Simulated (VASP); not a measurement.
# CaMg (Pmmm) in VASP: notebook

One crystal, CaMg, is run at these levels: r2SCAN; tasks: single point.

Everything below comes from runs of VASP 6.6.1. Logs are shortened: lines on timing, memory, paths and dates and some standing lists are left out, and cuts for length are marked.

### 1 The cell of the first run

It takes space group Pmmm (No. 47, orthorhombic). The conventional cell has a = 3.574 Å, b = 3.862 Å, c = 4.480 Å, α = 90.00°, β = 90.00°, γ = 90.00°. Around Ca (site symmetry mmm) lie 8 Mg at 3.46 Å and 4 Ca at 3.57 to 3.86 Å. Around Mg (site symmetry mmm) lie 8 Ca at 3.46 Å and 4 Mg at 3.57 to 3.86 Å.

The cell comes from a database or a generator and needn't be the stable form of this composition.

### 2 Single point, r2SCAN (strain +0.1125 x Voigt [1, -1, 0, 0, 0, 0], atoms carried along)

POSCAR

```
CaMg
1.0
    4.4804517728      0.0000000000      0.0000000000
    0.0000000000      3.5742929872      0.0000000000
    0.0000000000      0.0000000000      3.8616243500
Ca Mg
1 1
Direct
    0.0000000000      0.0000000000      0.5000000000
    0.5000000000      0.5000000000      0.0000000000
```

INCAR.step1

```
SYSTEM = CaMg
ALGO = Normal ; EDIFF = 1E-4
ENCUT = 520 ; GGA = PE
ISMEAR = 0 ; LASPH = .True.
LCHARG = .False. ; LREAL = .False.
LWAVE = .True. ; NBANDS = 13
NELM = 100 ; PREC = Accurate
SIGMA = 0.15
```

INCAR.step2

```
SYSTEM = CaMg
ALGO = Normal ; EDIFF = 1E-6
ENCUT = 520 ; ISIF = 2
ISMEAR = 0 ; ISTART = 1
LASPH = .True. ; LCHARG = .True.
LELF = .True. ; LMIXTAU = .True.
LREAL = .False. ; LVHAR = .True.
LWAVE = .False. ; METAGGA = R2SCAN
NBANDS = 13 ; NELM = 100
PREC = Accurate ; SIGMA = 0.15
```

KPOINTS

```
k-points
0
Gamma
  12 12 12
  0 0 0
```

Potentials or basis: VASP PAW PBE potentials, release 64 (Ca_sv, Mg).

Started as:

```sh
$ cat potpaw_PBE.64/Ca_sv/POTCAR potpaw_PBE.64/Mg/POTCAR > POTCAR
$ cp INCAR.step1 INCAR
$ mpirun -np 1 vasp_std > vasp.out
$ cp INCAR.step2 INCAR
$ mpirun -np 1 vasp_std > vasp.out
```

OUTCAR:

```text
SYSTEM = CaMg
   EDIFF = 1E-6
   ENCUT = 520
   ISIF = 2
   ISMEAR = 0
   ISTART = 1
   LASPH = .True.
   LREAL = .False.
   METAGGA = R2SCAN
   NELM = 100
   PREC = Accurate

 ion  position               nearest neighbor table
   1  0.000  0.000  0.500-
   2  0.500  0.500  0.000-

  LATTYP: Found a simple orthorhombic cell.
 ALAT       =     3.5742929872
 B/A-ratio  =     1.0803883072
 C/A-ratio  =     1.2535211268

  Lattice vectors:

 A1 = (   0.0000000000,   3.5742929872,   0.0000000000)
 A2 = (   0.0000000000,   0.0000000000,   3.8616243500)
 A3 = (   4.4804517728,   0.0000000000,   0.0000000000)

Analysis of symmetry for initial positions (statically):
=====================================================================
 Subroutine PRICEL returns:
 Original cell was already a primitive cell.

 Routine SETGRP: Setting up the symmetry group for a
 simple orthorhombic supercell.

 Subroutine GETGRP returns: Found  8 space group operations
 (whereof  8 operations were pure point group operations)
 out of a pool of  8 trial point group operations.

The static configuration has the point symmetry D_2h.

Analysis of symmetry for dynamics (positions and initial velocities):
=====================================================================
 Subroutine PRICEL returns:
 Original cell was already a primitive cell.

 Routine SETGRP: Setting up the symmetry group for a
 simple orthorhombic supercell.

 Subroutine GETGRP returns: Found  8 space group operations
 (whereof  8 operations were pure point group operations)
 out of a pool of  8 trial point group operations.

The dynamic configuration has the point symmetry D_2h.

 Subroutine INISYM returns: Found  8 space group operations
 (whereof  8 operations are pure point group operations),
 and found     1 'primitive' translations

----------------------------------------------------------------------------------------

                                     Primitive cell

  volume of cell :      61.8418

  direct lattice vectors                    reciprocal lattice vectors
     4.480451773  0.000000000  0.000000000     0.223191779  0.000000000  0.000000000
     0.000000000  3.574292987  0.000000000     0.000000000  0.279775610  0.000000000
     0.000000000  0.000000000  3.861624350     0.000000000  0.000000000  0.258958384

  length of vectors
     4.480451773  3.574292987  3.861624350     0.223191779  0.279775610  0.258958384

  position of ions in fractional coordinates (direct lattice)
     0.000000000  0.000000000  0.500000000
     0.500000000  0.500000000  0.000000000

  ion indices of the primitive-cell ions
   primitive index   ion index
                 1           1
                 2           2

----------------------------------------------------------------------------------------

 KPOINTS: k-points

Automatic generation of k-mesh.
 Grid dimensions read from file:
 generate k-points for:   12   12   12

 Generating k-lattice:

  Cartesian coordinates                     Fractional coordinates (reciprocal lattice)
     0.018599315  0.000000000  0.000000000     0.083333333  0.000000000  0.000000000
     0.000000000  0.023314634  0.000000000     0.000000000  0.083333333  0.000000000
     0.000000000  0.000000000  0.021579865     0.000000000  0.000000000  0.083333333

  Length of vectors
     0.018599315  0.023314634  0.021579865

  Shift w.r.t. Gamma in fractional coordinates (k-lattice)
     0.000000000  0.000000000  0.000000000

 Subroutine IBZKPT returns following result:
 ===========================================

 Found    343 irreducible k-points:

 Following reciprocal coordinates:
            Coordinates               Weight
  0.000000  0.000000  0.000000      1.000000
  0.083333  0.000000  0.000000      2.000000
  0.166667  0.000000  0.000000      2.000000
  0.250000  0.000000  0.000000      2.000000
  0.333333  0.000000  0.000000      2.000000
  0.416667  0.000000  0.000000      2.000000
[... 16 lines left out ...]
  0.083333  0.250000  0.000000      4.000000
  0.166667  0.250000  0.000000      4.000000
 [... further k-points ...]
   k-points           NKPTS =    343   k-points in BZ     NKDIM =    343   number of bands    NBANDS=     13
   number of dos      NEDOS =    301   number of ions     NIONS =      2
   total plane-waves  NPLWV =  30240
   dimension x,y,z NGX =    36 NGY =   28 NGZ =   30
   dimension x,y,z NGXF=    72 NGYF=   56 NGZF=   60
   ions per type =               1   1
   NGX,Y,Z   is equivalent  to a cutoff of  13.36, 13.02, 12.92 a.u.
   NGXF,Y,Z  is equivalent  to a cutoff of  26.72, 26.05, 25.83 a.u.
 SYSTEM =  CaMg
   PREC   = accura    normal or accurate (medium, high low for compatibility)
   ISTART =      1    job   : 0-new  1-cont  2-samecut
   ICHARG =      0    charge: 1-file 2-atom 10-const
   ISPIN  =      1    spin polarized calculation?
   LNONCOLLINEAR =      F non collinear calculations
   LSORBIT =      F    spin-orbit coupling
   LASPH  =      T    aspherical Exc in radial PAW
   ENCUT  =  520.0 eV  38.22 Ry    6.18 a.u.   8.33  6.65  7.18*2*pi/ulx,y,z
   NELM   =    100;   NELMIN=  2; NELMDL=  0     # of ELM steps
   EDIFF  = 0.1E-05   stopping-criterion for ELM
   LREAL  =      F    real-space projection
   EDIFFG = 0.1E-04   stopping-criterion for IOM
   NSW    =      0    number of steps for IOM
   IBRION =     -1    ionic relax: 0-MD 1-quasi-New 2-CG
   NFREE  =      0    steps in history (QN), initial steepest desc. (CG)
   ISIF   =      2    stress and relaxation
   ISYM   =      2    0-nonsym 1-usesym 2-fastsym
   POTIM  = 0.5000    time-step for ionic-motion
   TEBEG  =    0.0;   TEEND  =   0.0 temperature during run
   PSTRESS=    0.0 pullay stress
   NELECT =      12.0000    total number of electrons
   NUPDOWN=      -1.0000    fix difference up-down
   EMIN   =  10.00;   EMAX   =-10.00  energy-range for DOS
   EFERMI =   0.00;   METHOD = LEGACY
   ISMEAR =     0;   SIGMA  =   0.15  broadening in eV -4-tet -1-fermi 0-gaus
   EFERMI_NEDOS =   21; number of points for ismear=-14 and -15
   IALGO  =     38    algorithm
   IMIX   =      4    mixing-type and parameters
     AMIX     =   0.40;   BMIX     =  1.00
     AMIX_MAG =   1.60;   BMIX_MAG =  1.00
  volume/ion in A,a.u.               =      30.92       208.66
  Fermi-wavevector in a.u.,A,eV,Ry     =   0.947781  1.791046 12.221957  0.898288
  Thomas-Fermi vector in A             =   2.075907
   LORBIT       =      0    0 simple, 1 ext, 2 COOP (PROOUT), +10 PAW based schemes
   METAGGA = R2SCAN    functional components
   LHFCALC =     F    Hartree Fock is set to
   AEXX    =    0.0000 exact exchange contribution
   IVDW    =     0    specifies the selected vdW correction
   LEPSILON=     F    determine dielectric tensor
   LRPA    =     F    only Hartree local field effects (RPA)
 non-spin polarized calculation
 Gauss-broadening in eV      SIGMA  =   0.15
  energy-cutoff  :      520.00
  volume of cell :       61.84
 maximum number of plane-waves:      1686
 NGX is ok and might be reduce to    36
   NGX = 17   NGY = 13   NGZ = 15

 number of electron      12.0000001 magnetization

 Free energy of the ion-electron system (eV)
  ---------------------------------------------------
  ext. energy  EPLUGINS =         0.00000000
  ---------------------------------------------------
  free energy    TOTEN  =       -11.28507950 eV

  energy without entropy =      -11.26630167  energy(sigma->0) =      -11.27569058

 E-fermi :   2.2415     XC(G=0):  -8.6977

 val. band max:        2.2289363356   @ k =   0.5000   0.4167   0.2500
 cond. band min:       2.2424350368   @ k =   0.2500   0.1667   0.3333
 fundamental gap:      0.0134987012
 Fermi energy:         2.2415259764

 k-point     1 :       0.0000    0.0000    0.0000
  band No.  band energies     occupation
      1     -41.0380      2.00000
      2     -21.1487      2.00000
      3     -21.1114      2.00000
      4     -21.1063      2.00000
      5      -3.2555      2.00000
      6       2.9628      0.00000
      7       3.6439      0.00000
      8       4.3598      0.00000
      9       6.1842      0.00000
     10       6.5847      0.00000
     11       6.9621      0.00000
     12       7.0188      0.00000
     13       8.7826      0.00000

 k-point     2 :       0.0833    0.0000    0.0000
  band No.  band energies     occupation
      1     -41.0380      2.00000
      2     -21.1503      2.00000
      3     -21.1113      2.00000
      4     -21.1063      2.00000
      5      -3.1958      2.00000
      6       2.6185      0.00038
      7       3.6675      0.00000
      8       4.6011      0.00000
      9       6.0012      0.00000
     10       6.5121      0.00000
     11       6.9656      0.00000
     12       7.2617      0.00000
     13       8.9168      0.00000

 k-point     3 :       0.1667    0.0000    0.0000
  band No.  band energies     occupation
      1     -41.0378      2.00000
      2     -21.1545      2.00000
      3     -21.1110      2.00000
      4     -21.1061      2.00000
      5      -3.0184      2.00000
      6       1.9204      1.99754
      7       3.7373      0.00000
      8       5.0242      0.00000
      9       5.6955      0.00000
     10       6.3418      0.00000
     11       6.9753      0.00000
     12       7.7472      0.00000
     13       9.2723      0.00000
[... 305 lines left out ...]
 k-point    23 :       0.0833    0.2500    0.0000
  band No.  band energies     occupation
      1     -41.0304      2.00000
      2     -21.2015      2.00000
      3     -21.1395      2.00000
      4     -21.1019      2.00000
      5      -2.3669      2.00000
      6       2.8156      0.00000
      7       3.2558      0.00000
      8       4.2769      0.00000
      9       5.6056      0.00000
     10       6.3058      0.00000
     11       6.8407      0.00000
     12       7.1289      0.00000
     13       8.8222      0.00000

 k-point    24 :       0.1667    0.2500    0.0000
  band No.  band energies     occupation
      1     -41.0302      2.00000
      2     -21.2010      2.00000
      3     -21.1434      2.00000
      4     -21.1016      2.00000
      5      -2.2027      2.00000
      6       2.4637      0.03624
      7       3.0339      0.00000
      8       4.5262      0.00000
      9       5.6069      0.00000
     10       6.1583      0.00000
     11       6.6043      0.00000
     12       7.3560      0.00000
     13       9.1443      0.00000

 [... further k-points ...]
[... 5 lines left out ...]
  --------------------------------------------------------------------------------------
  -------------------------------------------------------------------------------------
  Total       -0.2137160      0.8474662     -0.2173030      0.0000000      0.0000000      0.0000000
  in kB       -5.5368864     21.9558875     -5.6298181      0.0000000      0.0000000      0.0000000
  external PRESSURE =       3.5963943 kB  Pullay stress =       0.0000000 kB

 VOLUME and BASIS-vectors are now :
 -----------------------------------------------------------------------------
  energy-cutoff  :      520.00
  volume of cell :       61.84
      direct lattice vectors                 reciprocal lattice vectors
     4.480451773  0.000000000  0.000000000     0.223191779  0.000000000  0.000000000
     0.000000000  3.574292987  0.000000000     0.000000000  0.279775610  0.000000000
     0.000000000  0.000000000  3.861624350     0.000000000  0.000000000  0.258958384

 POSITION                                       TOTAL-FORCE (eV/Angst)
 -----------------------------------------------------------------------------------
      0.00000      0.00000      1.93081         0.000000      0.000000      0.000000
      2.24023      1.78715      0.00000         0.000000      0.000000      0.000000
 -----------------------------------------------------------------------------------
    total drift:                                0.000000     -0.000000      0.000000

  FREE ENERGIE OF THE ION-ELECTRON SYSTEM (eV)
  ---------------------------------------------------
  free  energy   TOTEN  =       -11.2850794967 eV

  energy  without entropy=      -11.2663016685  energy(sigma->0) =      -11.27569058
```

It took 4.4 min on 1 thread of Intel Xeon 6975P-C (Granite Rapids), shared host; peak memory 0.43 GiB.

Results:

* Free energy: -11.2851 eV
* Pressure: 0.4 GPa
* Band gap on the k mesh: none (metal or under the smearing width)

Levels at points of the mesh, in eV from the Fermi level:
```
           k point  band 2  band 3  band 4  band 5  band 6  band 7  band 8  band 9  band 10  band 11
(0.00, 0.00, 0.00)  -23.39  -23.35  -23.35   -5.50    0.72    1.40    2.12    3.94     4.34     4.72
(0.50, 0.00, 0.00)  -23.41  -23.35  -23.35   -3.81   -2.98    1.83    2.80    3.61     3.95     4.77
(0.00, 0.50, 0.00)  -23.54  -23.37  -23.33   -2.50   -2.20    1.43    2.23    2.78     4.34     5.54
(0.50, 0.50, 0.00)  -23.53  -23.39  -23.33   -1.89   -0.64   -0.22    0.49    3.06     3.66     4.34
(0.00, 0.00, 0.50)  -23.45  -23.38  -23.34   -3.03   -2.51    1.36    1.89    3.57     4.54     5.15
(0.50, 0.00, 0.50)  -23.44  -23.40  -23.34   -2.29   -0.90   -0.67    0.13    3.77     4.04     4.16
(0.00, 0.50, 0.50)  -23.52  -23.42  -23.36   -1.38    0.03    0.22    0.95    2.32     2.62     5.36
(0.50, 0.50, 0.50)  -23.52  -23.42  -23.38   -0.36   -0.21   -0.17    1.90    2.88     3.00     3.07
```

Caveat: the PAW data sets were made with another functional, which shifts forces and pressure a little.

[end of part 1 of 2]
